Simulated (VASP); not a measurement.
# CaIr2 (Fd-3m) in VASP: a series of runs

The runs below take CaIr2 through single point, with r2SCAN.

Program: VASP 6.6.1. These are calculated values, not measurements. Logs are shortened: lines on timing, memory, paths and dates and some standing lists are left out, and cuts for length are marked.

## (1) The cell of the first run

The structure is cubic, space group Fd-3m (No. 227). The conventional cell has a = 7.602 Å, b = 7.602 Å, c = 7.602 Å, α = 90.00°, β = 90.00°, γ = 90.00°. Within 4.1 Å of Ca (site symmetry -43m) lie 12 Ir at 3.15 Å and 4 Ca at 3.29 Å. Ir (site symmetry -3m) has 6 Ir at 2.69 Å and 6 Ca at 3.15 Å within 3.5 Å.

## (2) Single point, r2SCAN (18.30 Å³/atom)

Contents of POSCAR:

```
CaIr2
1.0
    0.0000000000      3.8008188169      3.8008188169
    3.8008188169      0.0000000000      3.8008188169
    3.8008188169      3.8008188169      0.0000000000
Ca Ir
2 4
Direct
    0.2500000000      0.2500000000      0.2500000000
    0.0000000000      0.0000000000      0.0000000000
    0.6250000000      0.6250000000      0.6250000000
    0.1250000000      0.6250000000      0.6250000000
    0.6250000000      0.1250000000      0.6250000000
    0.6250000000      0.6250000000      0.1250000000
```

Contents of INCAR.step1:

```
SYSTEM = CaIr2
PREC = Accurate ; ENCUT = 520
ISMEAR = 0 ; SIGMA = 0.1
LREAL = .FALSE. ; LASPH = .TRUE.
NELM = 100 ; NBANDS = 37
GGA = PE ; ALGO = Normal
EDIFF = 1E-4 ; LWAVE = .TRUE.
LCHARG = .FALSE.
```

Contents of INCAR.step2:

```
SYSTEM = CaIr2
PREC = Accurate ; ENCUT = 520
EDIFF = 1E-6 ; ISMEAR = 0
SIGMA = 0.1 ; LREAL = .FALSE.
LASPH = .TRUE. ; NELM = 100
ALGO = Normal ; ISIF = 2
LWAVE = .FALSE. ; LCHARG = .TRUE.
METAGGA = R2SCAN ; LMIXTAU = .TRUE.
LELF = .TRUE. ; LVHAR = .TRUE.
NBANDS = 37 ; ISTART = 1
```

Contents of KPOINTS:

```
Automatic mesh
0
G
  8 8 8
  0 0 0
```

Potentials or basis: VASP PAW PBE potentials, release 64 (Ca_sv, Ir).

On the command line:

```
> cat potpaw_PBE.64/Ca_sv/POTCAR potpaw_PBE.64/Ir/POTCAR > POTCAR
> cp INCAR.step1 INCAR
> mpirun -np 1 vasp_std > vasp.out
> cp INCAR.step2 INCAR
> mpirun -np 1 vasp_std > vasp.out
```

OUTCAR:

```text
SYSTEM = CaIr2
   PREC = Accurate
   ENCUT = 520
   EDIFF = 1E-6
   ISMEAR = 0
   LREAL = .FALSE.
   LASPH = .TRUE.
   NELM = 100
   ISIF = 2
   METAGGA = R2SCAN
   ISTART = 1

 ion  position               nearest neighbor table
   1  0.250  0.250  0.250-   4 3.15   5 3.15   3 3.15   4 3.15   5 3.15   3 3.15   6 3.15   3 3.15
                             6 3.15   4 3.15   5 3.15   6 3.15
   2  0.000  0.000  0.000-   3 3.15   6 3.15   3 3.15   6 3.15   3 3.15   4 3.15   5 3.15   4 3.15
                             5 3.15   5 3.15   4 3.15   6 3.15
   3  0.625  0.625  0.625-   4 2.69   5 2.69   6 2.69   6 2.69   5 2.69   4 2.69   2 3.15   1 3.15
                             2 3.15   1 3.15   2 3.15   1 3.15
   4  0.125  0.625  0.625-   3 2.69   6 2.69   5 2.69   3 2.69   5 2.69   6 2.69   2 3.15   1 3.15
                             2 3.15   1 3.15   1 3.15   2 3.15
   5  0.625  0.125  0.625-   3 2.69   6 2.69   3 2.69   4 2.69   6 2.69   4 2.69   2 3.15   1 3.15
                             2 3.15   1 3.15   2 3.15   1 3.15
   6  0.625  0.625  0.125-   3 2.69   3 2.69   4 2.69   5 2.69   5 2.69   4 2.69   2 3.15   1 3.15
                             2 3.15   1 3.15   1 3.15   2 3.15

  LATTYP: Found a face centered cubic cell.
 ALAT       =     7.6016376338

  Lattice vectors:

 A1 = (   0.0000000000,   3.8008188169,   3.8008188169)
 A2 = (   3.8008188169,   0.0000000000,   3.8008188169)
 A3 = (   3.8008188169,   3.8008188169,   0.0000000000)

Analysis of symmetry for initial positions (statically):
=====================================================================
 Subroutine PRICEL returns:
 Original cell was already a primitive cell.

 Routine SETGRP: Setting up the symmetry group for a
 face centered cubic supercell.

 Subroutine GETGRP returns: Found 48 space group operations
 (whereof 24 operations were pure point group operations)
 out of a pool of 48 trial point group operations.

The static configuration has the point symmetry T_d .
 The point group associated with its full space group is O_h .

Analysis of symmetry for dynamics (positions and initial velocities):
=====================================================================
 Subroutine PRICEL returns:
 Original cell was already a primitive cell.

 Routine SETGRP: Setting up the symmetry group for a
 face centered cubic supercell.

 Subroutine GETGRP returns: Found 48 space group operations
 (whereof 24 operations were pure point group operations)
 out of a pool of 48 trial point group operations.

The dynamic configuration has the point symmetry T_d .
 The point group associated with its full space group is O_h .

 Subroutine INISYM returns: Found 48 space group operations
 (whereof 24 operations are pure point group operations),
[... 105 lines left out ...]
   LREAL  =      F    real-space projection
   EDIFFG = 0.1E-04   stopping-criterion for IOM
   NSW    =      0    number of steps for IOM
   IBRION =     -1    ionic relax: 0-MD 1-quasi-New 2-CG
   NFREE  =      0    steps in history (QN), initial steepest desc. (CG)
   ISIF   =      2    stress and relaxation
   ISYM   =      2    0-nonsym 1-usesym 2-fastsym
   POTIM  = 0.5000    time-step for ionic-motion
   TEBEG  =    0.0;   TEEND  =   0.0 temperature during run
   PSTRESS=    0.0 pullay stress
   NELECT =      56.0000    total number of electrons
   NUPDOWN=      -1.0000    fix difference up-down
   EMIN   =  10.00;   EMAX   =-10.00  energy-range for DOS
   EFERMI =   0.00;   METHOD = LEGACY
   ISMEAR =     0;   SIGMA  =   0.10  broadening in eV -4-tet -1-fermi 0-gaus
   EFERMI_NEDOS =   21; number of points for ismear=-14 and -15
   IALGO  =     38    algorithm
   IMIX   =      4    mixing-type and parameters
     AMIX     =   0.40;   BMIX     =  1.00
     AMIX_MAG =   1.60;   BMIX_MAG =  1.00
  volume/ion in A,a.u.               =      18.30       123.51
  Fermi-wavevector in a.u.,A,eV,Ry     =   1.307928  2.471625 23.275138  1.710674
  Thomas-Fermi vector in A             =   2.438629
   LORBIT       =      0    0 simple, 1 ext, 2 COOP (PROOUT), +10 PAW based schemes
   METAGGA = R2SCAN    functional components
   LHFCALC =     F    Hartree Fock is set to
   AEXX    =    0.0000 exact exchange contribution
   IVDW    =     0    specifies the selected vdW correction
   LEPSILON=     F    determine dielectric tensor
   LRPA    =     F    only Hartree local field effects (RPA)
 non-spin polarized calculation
 Gauss-broadening in eV      SIGMA  =   0.10
  energy-cutoff  :      520.00
  volume of cell :      109.81
 maximum number of plane-waves:      2996
   NGX = 19   NGY = 19   NGZ = 19

 number of electron      56.0000010 magnetization

 Free energy of the ion-electron system (eV)
  ---------------------------------------------------
  ext. energy  EPLUGINS =         0.00000000
  ---------------------------------------------------
  free energy    TOTEN  =      -226.71091044 eV

  energy without entropy =     -226.68256695  energy(sigma->0) =     -226.69673869

 E-fermi :   6.1244     XC(G=0): -12.6949

 val. band max:        6.1092121368   @ k =   0.5000   0.0000   0.0000
 cond. band min:       6.1346059090   @ k =  -0.3750   0.2500   0.1250
 fundamental gap:      0.0253937722
 Fermi energy:         6.1243668214

 k-point     1 :       0.0000    0.0000    0.0000
  band No.  band energies     occupation
      1     -35.5253      2.00000
      2     -35.4440      2.00000
      3     -15.8013      2.00000
      4     -15.8013      2.00000
      5     -15.8012      2.00000
      6     -15.5928      2.00000
[... 949 lines left out ...]
     36      10.2383      0.00000
     37      11.0217      0.00000

 [... further k-points ...]
[... 5 lines left out ...]
  --------------------------------------------------------------------------------------
  -------------------------------------------------------------------------------------
  Total       -2.8159308     -2.8159308     -2.8159308      0.0000000      0.0000000      0.0000000
  in kB      -41.0838434    -41.0838434    -41.0838434      0.0000000      0.0000000      0.0000000
  external PRESSURE =     -41.0838434 kB  Pullay stress =       0.0000000 kB

 VOLUME and BASIS-vectors are now :
 -----------------------------------------------------------------------------
  energy-cutoff  :      520.00
  volume of cell :      109.81
      direct lattice vectors                 reciprocal lattice vectors
     0.000000000  3.800818817  3.800818817    -0.131550601  0.131550601  0.131550601
     3.800818817  0.000000000  3.800818817     0.131550601 -0.131550601  0.131550601
     3.800818817  3.800818817  0.000000000     0.131550601  0.131550601 -0.131550601

 POSITION                                       TOTAL-FORCE (eV/Angst)
 -----------------------------------------------------------------------------------
      1.90041      1.90041      1.90041         0.000000      0.000000      0.000000
      0.00000      0.00000      0.00000        -0.000000     -0.000000     -0.000000
      4.75102      4.75102      4.75102        -0.000000      0.000000     -0.000000
      4.75102      2.85061      2.85061        -0.000000      0.000000     -0.000000
      2.85061      4.75102      2.85061        -0.000000      0.000000     -0.000000
      2.85061      2.85061      4.75102        -0.000000      0.000000     -0.000000
 -----------------------------------------------------------------------------------
    total drift:                                0.000000      0.000000      0.000000

  FREE ENERGIE OF THE ION-ELECTRON SYSTEM (eV)
  ---------------------------------------------------
  free  energy   TOTEN  =      -226.7109104367 eV

  energy  without entropy=     -226.6825669469  energy(sigma->0) =     -226.69673869
```

OSZICAR.step1:

```text
N       E                     dE             d eps       ncg     rms          rms(c)
DAV:   1     0.582327017777E+03    0.58233E+03   -0.25950E+04  2146   0.151E+03
DAV:   2    -0.325178946725E+01   -0.58558E+03   -0.56493E+03  2146   0.468E+02
DAV:   3    -0.429815139249E+02   -0.39730E+02   -0.37651E+02  3279   0.112E+02
DAV:   4    -0.459864855812E+02   -0.30050E+01   -0.29787E+01  3452   0.264E+01
DAV:   5    -0.460515942699E+02   -0.65109E-01   -0.65016E-01  3194   0.329E+00    0.224E+01
DAV:   6    -0.426252121729E+02    0.34264E+01   -0.27946E+01  3061   0.325E+01    0.762E+00
DAV:   7    -0.421366296799E+02    0.48858E+00   -0.26130E+00  2907   0.107E+01    0.426E+00
DAV:   8    -0.420270825893E+02    0.10955E+00   -0.37551E-01  3054   0.357E+00    0.115E+00
DAV:   9    -0.420117615340E+02    0.15321E-01   -0.88758E-02  3393   0.206E+00    0.231E-01
DAV:  10    -0.420116147044E+02    0.14683E-03   -0.28936E-03  2708   0.364E-01    0.884E-02
DAV:  11    -0.420116564158E+02   -0.41711E-04   -0.40031E-04  2602   0.134E-01
   1 F= -.42011656E+02 E0= -.41996346E+02  d E =-.306215E-01
```

It took 10 min on 1 thread of Intel Xeon 8259CL, shared host; peak memory 0.32 GiB.

Results:

| Property | Result |
| --- | --- |
| Free energy | -226.7109 eV |
| Pressure | -4.1 GPa |
| Band gap on the k mesh | zero (bands 28 and 29 overlap by 1.29 eV) |

Levels at points of the mesh, in eV from the Fermi level:
```tsv
k point	band 24	band 25	band 26	band 27	band 28	band 29	band 30	band 31	band 32	band 33
(0.00, 0.00, 0.00)	-0.31	-0.18	-0.18	1.10	1.10	1.10	1.30	1.30	1.36	2.51
(0.50, 0.00, 0.00)	-2.16	-0.47	-0.47	-0.42	-0.02	-0.02	1.91	2.50	2.57	2.57
(0.50, 0.50, 0.00)	-2.23	-1.87	-1.87	-0.36	-0.36	-0.17	-0.17	1.88	1.88	4.02
```

Caveat: the cell stands under tension; the PAW data sets were made with another functional, which shifts forces and pressure a little; spin-orbit coupling is left out, which moves the levels of the heavy elements.

(Continued in part 2 of 2.)
